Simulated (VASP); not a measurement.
# K2TlAgF6 (Fm-3m) in VASP: single point with PBEsol

Aim: the single point of K2TlAgF6 with PBEsol.

Program: VASP 6.6.1. These are calculated values, not measurements. Logs are shortened: lines on timing, memory, paths and dates and some standing lists are left out, and cuts for length are marked.

### Step 1. The cell of the first run

Symmetry: Fm-3m, No. 225, cubic system. The conventional cell has a = 9.151 Å, b = 9.151 Å, c = 9.151 Å, α = 90.00°, β = 90.00°, γ = 90.00°. Within 4.3 Å of K (site symmetry -43m) lie 12 F at 3.24 Å and 4 Tl at 3.96 Å and 4 Ag at 3.96 Å. Tl (site symmetry m-3m) has 6 F at 2.21 Å within 2.9 Å. Within 3.1 Å of Ag (site symmetry m-3m) lie 6 F at 2.37 Å. F (site symmetry 4mm) has 1 Tl at 2.21 Å and 1 Ag at 2.37 Å within 2.9 Å.

### Step 2. Single point, PBEsol

Contents of INCAR:

```
SYSTEM = K2TlAgF6
PREC = Accurate
ENCUT = 520
EDIFF = 1E-6
ISMEAR = 0
SIGMA = 0.01
LREAL = .FALSE.
LASPH = .TRUE.
NELM = 60
ALGO = Normal
ISIF = 2
LWAVE = .FALSE.
LCHARG = .FALSE.
GGA = PS
NBANDS = 53
```

Contents of KPOINTS:

```
regular mesh
0
G
  3 3 3
  0 0 0
```

Contents of POSCAR:

```
K2TlAgF6
1.0
    0.0000000000      4.5753760000      4.5753760000
    4.5753760000      0.0000000000      4.5753760000
    4.5753760000      4.5753760000      0.0000000000
K Tl Ag F
2 1 1 6
Direct
    0.7500000000      0.7500000000      0.7500000000
    0.2500000000      0.2500000000      0.2500000000
    0.0000000000      0.0000000000      0.0000000000
    0.5000000000      0.5000000000      0.5000000000
    0.7587210000      0.2412790000      0.2412790000
    0.2412790000      0.2412790000      0.7587210000
    0.2412790000      0.7587210000      0.7587210000
    0.2412790000      0.7587210000      0.2412790000
    0.7587210000      0.2412790000      0.7587210000
    0.7587210000      0.7587210000      0.2412790000
```

Potentials or basis: VASP PAW PBE potentials, release 64 (K_sv, Tl_d, Ag, F).

Launch:

```
$ cat potpaw_PBE.64/K_sv/POTCAR potpaw_PBE.64/Tl_d/POTCAR potpaw_PBE.64/Ag/POTCAR potpaw_PBE.64/F/POTCAR > POTCAR
$ mpirun -np 1 vasp_std > vasp.out
```

OUTCAR:

```text
SYSTEM = K2TlAgF6
   PREC = Accurate
   ENCUT = 520
   EDIFF = 1E-6
   ISMEAR = 0
   LREAL = .FALSE.
   LASPH = .TRUE.
   NELM = 60
   ISIF = 2
   GGA = PS

 ion  position               nearest neighbor table
   1  0.750  0.750  0.750-   3 3.96   3 3.96   3 3.96   3 3.96
   2  0.250  0.250  0.250-   3 3.96   3 3.96   3 3.96   3 3.96
   3  0.000  0.000  0.000-   5 2.21   6 2.21   7 2.21   8 2.21   9 2.21  10 2.21   1 3.96   1 3.96
                             1 3.96   2 3.96   1 3.96   2 3.96   2 3.96   2 3.96
   4  0.500  0.500  0.500-   5 2.37   6 2.37   7 2.37   8 2.37   9 2.37  10 2.37
   5  0.759  0.241  0.241-   3 2.21   4 2.37
   6  0.241  0.241  0.759-   3 2.21   4 2.37
   7  0.241  0.759  0.759-   3 2.21   4 2.37
   8  0.241  0.759  0.241-   3 2.21   4 2.37
   9  0.759  0.241  0.759-   3 2.21   4 2.37
  10  0.759  0.759  0.241-   3 2.21   4 2.37

  LATTYP: Found a face centered cubic cell.
 ALAT       =     9.1507520000

  Lattice vectors:

 A1 = (   0.0000000000,   4.5753760000,   4.5753760000)
 A2 = (   4.5753760000,   0.0000000000,   4.5753760000)
 A3 = (   4.5753760000,   4.5753760000,   0.0000000000)

Analysis of symmetry for initial positions (statically):
=====================================================================
 Subroutine PRICEL returns:
 Original cell was already a primitive cell.

 Routine SETGRP: Setting up the symmetry group for a
 face centered cubic supercell.

 Subroutine GETGRP returns: Found 48 space group operations
 (whereof 48 operations were pure point group operations)
 out of a pool of 48 trial point group operations.

The static configuration has the point symmetry O_h .

Analysis of symmetry for dynamics (positions and initial velocities):
=====================================================================
 Subroutine PRICEL returns:
 Original cell was already a primitive cell.

 Routine SETGRP: Setting up the symmetry group for a
 face centered cubic supercell.

 Subroutine GETGRP returns: Found 48 space group operations
 (whereof 48 operations were pure point group operations)
 out of a pool of 48 trial point group operations.

The dynamic configuration has the point symmetry O_h .

 Subroutine INISYM returns: Found 48 space group operations
 (whereof 48 operations are pure point group operations),
 and found     1 'primitive' translations

----------------------------------------------------------------------------------------

                                     Primitive cell

  volume of cell :     191.5624

  direct lattice vectors                    reciprocal lattice vectors
     0.000000000  4.575376000  4.575376000    -0.109280636  0.109280636  0.109280636
     4.575376000  0.000000000  4.575376000     0.109280636 -0.109280636  0.109280636
     4.575376000  4.575376000  0.000000000     0.109280636  0.109280636 -0.109280636

  length of vectors
     6.470558792  6.470558792  6.470558792     0.189279614  0.189279614  0.189279614

  position of ions in fractional coordinates (direct lattice)
     0.750000000  0.750000000  0.750000000
     0.250000000  0.250000000  0.250000000
     0.000000000  0.000000000  0.000000000
     0.500000000  0.500000000  0.500000000
     0.758721000  0.241279000  0.241279000
     0.241279000  0.241279000  0.758721000
     0.241279000  0.758721000  0.758721000
     0.241279000  0.758721000  0.241279000
     0.758721000  0.241279000  0.758721000
     0.758721000  0.758721000  0.241279000

  ion indices of the primitive-cell ions
   primitive index   ion index
                 1           1
                 2           2
                 3           3
                 4           4
                 5           5
                 6           6
                 7           7
                 8           8
                 9           9
                10          10

----------------------------------------------------------------------------------------

 KPOINTS: regular mesh

Automatic generation of k-mesh.
 Grid dimensions read from file:
 generate k-points for:    3    3    3

 Generating k-lattice:

  Cartesian coordinates                     Fractional coordinates (reciprocal lattice)
    -0.036426879  0.036426879  0.036426879     0.333333333  0.000000000  0.000000000
     0.036426879 -0.036426879  0.036426879     0.000000000  0.333333333  0.000000000
     0.036426879  0.036426879 -0.036426879     0.000000000  0.000000000  0.333333333

  Length of vectors
     0.063093205  0.063093205  0.063093205

  Shift w.r.t. Gamma in fractional coordinates (k-lattice)
     0.000000000  0.000000000  0.000000000

 Subroutine IBZKPT returns following result:
 ===========================================

 Found      4 irreducible k-points:

 Following reciprocal coordinates:
            Coordinates               Weight
  0.000000  0.000000  0.000000      1.000000
  0.333333  0.000000  0.000000      8.000000
  0.333333  0.333333  0.000000      6.000000
 -0.333333  0.333333  0.000000     12.000000
   k-points           NKPTS =      4   k-points in BZ     NKDIM =      4   number of bands    NBANDS=     53
   number of dos      NEDOS =    301   number of ions     NIONS =     10
   total plane-waves  NPLWV = 110592
   dimension x,y,z NGX =    48 NGY =   48 NGZ =   48
   dimension x,y,z NGXF=    96 NGYF=   96 NGZF=   96
   ions per type =               2   1   1   6
   NGX,Y,Z   is equivalent  to a cutoff of  12.33, 12.33, 12.33 a.u.
   NGXF,Y,Z  is equivalent  to a cutoff of  24.66, 24.66, 24.66 a.u.
 SYSTEM =  K2TlAgF6
   PREC   = accura    normal or accurate (medium, high low for compatibility)
   ISTART =      0    job   : 0-new  1-cont  2-samecut
   ICHARG =      2    charge: 1-file 2-atom 10-const
   ISPIN  =      1    spin polarized calculation?
   LNONCOLLINEAR =      F non collinear calculations
   LSORBIT =      F    spin-orbit coupling
   LASPH  =      T    aspherical Exc in radial PAW
   ENCUT  =  520.0 eV  38.22 Ry    6.18 a.u.  12.03 12.03 12.03*2*pi/ulx,y,z
   NELM   =     60;   NELMIN=  2; NELMDL= -5     # of ELM steps
   EDIFF  = 0.1E-05   stopping-criterion for ELM
   LREAL  =      F    real-space projection
   EDIFFG = 0.1E-04   stopping-criterion for IOM
   NSW    =      0    number of steps for IOM
   IBRION =     -1    ionic relax: 0-MD 1-quasi-New 2-CG
   NFREE  =      0    steps in history (QN), initial steepest desc. (CG)
   ISIF   =      2    stress and relaxation
   ISYM   =      2    0-nonsym 1-usesym 2-fastsym
   POTIM  = 0.5000    time-step for ionic-motion
   TEBEG  =    0.0;   TEEND  =   0.0 temperature during run
   PSTRESS=    0.0 pullay stress
   NELECT =      84.0000    total number of electrons
   NUPDOWN=      -1.0000    fix difference up-down
   EMIN   =  10.00;   EMAX   =-10.00  energy-range for DOS
   EFERMI =   0.00;   METHOD = LEGACY
   ISMEAR =     0;   SIGMA  =   0.01  broadening in eV -4-tet -1-fermi 0-gaus
   EFERMI_NEDOS =   21; number of points for ismear=-14 and -15
   IALGO  =     38    algorithm
   IMIX   =      4    mixing-type and parameters
     AMIX     =   0.40;   BMIX     =  1.00
     AMIX_MAG =   1.60;   BMIX_MAG =  1.00
  volume/ion in A,a.u.               =      19.16       129.27
  Fermi-wavevector in a.u.,A,eV,Ry     =   1.243744  2.350336 21.046854  1.546900
  Thomas-Fermi vector in A             =   2.378042
   LORBIT       =      0    0 simple, 1 ext, 2 COOP (PROOUT), +10 PAW based schemes
   GGA     = PS    functional components
   LHFCALC =     F    Hartree Fock is set to
   AEXX    =    0.0000 exact exchange contribution
   IVDW    =     0    specifies the selected vdW correction
   LEPSILON=     F    determine dielectric tensor
   LRPA    =     F    only Hartree local field effects (RPA)
 non-spin polarized calculation
 Gauss-broadening in eV      SIGMA  =   0.01
  energy-cutoff  :      520.00
  volume of cell :      191.56
 maximum number of plane-waves:      5188
   NGX = 25   NGY = 25   NGZ = 25

 number of electron      84.0000013 magnetization

 Free energy of the ion-electron system (eV)
  ---------------------------------------------------
  ext. energy  EPLUGINS =         0.00000000
  ---------------------------------------------------
  free energy    TOTEN  =       -40.05666418 eV

  energy without entropy =      -40.05666418  energy(sigma->0) =      -40.05666418

 E-fermi :   0.3539     XC(G=0):  -8.6452

 val. band max:        0.2573325003   @ k =   0.3333   0.3333   0.0000
 cond. band min:       0.5414688972   @ k =   0.0000   0.0000   0.0000
 fundamental gap:      0.2841363969
 Fermi energy:         0.3539412199

 k-point     1 :       0.0000    0.0000    0.0000
  band No.  band energies     occupation
      1     -28.7082      2.00000
      2     -28.7014      2.00000
      3     -21.7428      2.00000
      4     -21.4987      2.00000
      5     -21.4987      2.00000
      6     -21.4774      2.00000
[... 45 lines left out ...]
     52       9.1040      0.00000
     53       9.1044      0.00000

 k-point     2 :       0.3333    0.0000    0.0000
  band No.  band energies     occupation
      1     -28.7062      2.00000
      2     -28.7029      2.00000
      3     -21.7046      2.00000
      4     -21.5230      2.00000
      5     -21.5074      2.00000
      6     -21.5074      2.00000
[... 45 lines left out ...]
     52       8.7912      0.00000
     53       8.8095      0.00000

 k-point     3 :       0.3333    0.3333    0.0000
  band No.  band energies     occupation
      1     -28.7062      2.00000
      2     -28.7028      2.00000
      3     -21.7017      2.00000
      4     -21.5424      2.00000
      5     -21.4979      2.00000
      6     -21.4813      2.00000
[... 45 lines left out ...]
     52       8.6117      0.00000
     53       8.7228      0.00000

 k-point     4 :      -0.3333    0.3333    0.0000
  band No.  band energies     occupation
      1     -28.7044      2.00000
      2     -28.7044      2.00000
      3     -21.6817      2.00000
      4     -21.5607      2.00000
      5     -21.5075      2.00000
      6     -21.4857      2.00000
[... 45 lines left out ...]
     52       8.7346      0.00000
     53       8.8001      0.00000

------------------------ aborting loop because EDIFF is reached ----------------------------------------

  FORCE on cell =-STRESS in cart. coord.  units (eV):
  Direction    XX          YY          ZZ          XY          YZ          ZX
  --------------------------------------------------------------------------------------
  -------------------------------------------------------------------------------------
  Total       -3.3063318     -3.3063318     -3.3063318     -0.0000000      0.0000000     -0.0000000
  in kB      -27.6532804    -27.6532804    -27.6532804     -0.0000000      0.0000000     -0.0000000
  external PRESSURE =     -27.6532804 kB  Pullay stress =       0.0000000 kB

 VOLUME and BASIS-vectors are now :
 -----------------------------------------------------------------------------
  energy-cutoff  :      520.00
  volume of cell :      191.56
      direct lattice vectors                 reciprocal lattice vectors
     0.000000000  4.575376000  4.575376000    -0.109280636  0.109280636  0.109280636
     4.575376000  0.000000000  4.575376000     0.109280636 -0.109280636  0.109280636
     4.575376000  4.575376000  0.000000000     0.109280636  0.109280636 -0.109280636

 POSITION                                       TOTAL-FORCE (eV/Angst)
 -----------------------------------------------------------------------------------
      6.86306      6.86306      6.86306        -0.000000     -0.000000     -0.000000
      2.28769      2.28769      2.28769         0.000000      0.000000      0.000000
      0.00000      0.00000      0.00000        -0.000000      0.000000      0.000000
      4.57538      4.57538      4.57538        -0.000000      0.000000      0.000000
      2.20788      4.57538      4.57538        -0.049980      0.000000      0.000000
      4.57538      4.57538      2.20788        -0.000000      0.000000     -0.049980
      6.94287      4.57538      4.57538         0.049980      0.000000      0.000000
      4.57538      2.20788      4.57538        -0.000000     -0.049980      0.000000
      4.57538      6.94287      4.57538        -0.000000      0.049980      0.000000
      4.57538      4.57538      6.94287        -0.000000      0.000000      0.049980
 -----------------------------------------------------------------------------------
    total drift:                                0.000000      0.000000      0.000000

  FREE ENERGIE OF THE ION-ELECTRON SYSTEM (eV)
  ---------------------------------------------------
  free  energy   TOTEN  =       -40.0566641796 eV

  energy  without entropy=      -40.0566641796  energy(sigma->0) =      -40.05666418
```

Wall time 42 s (1 thread of Intel Xeon Platinum 8375C at 2.90GHz (Ice Lake), shared host); peak memory 0.34 GiB.

Results:

- Free energy: -40.0567 eV
- Pressure: -2.8 GPa
- Largest force: 0.050 eV/Å
- Band gap on the k mesh: 0.28 eV, indirect (the least direct gap lies 0.9 meV higher)

Forces in eV/Å, atoms in the order of the input:
```
K    0.000  0.000  0.000
K    0.000  0.000  0.000
Tl   0.000  0.000  0.000
Ag   0.000  0.000  0.000
F   -0.050  0.000  0.000
F    0.000  0.000 -0.050
F    0.050  0.000  0.000
F    0.000 -0.050  0.000
F    0.000  0.050  0.000
F    0.000  0.000  0.050
```

Caveat: the PAW data sets were made with another functional, which shifts forces and pressure a little; spin-orbit coupling is left out, which moves the levels of the heavy elements.
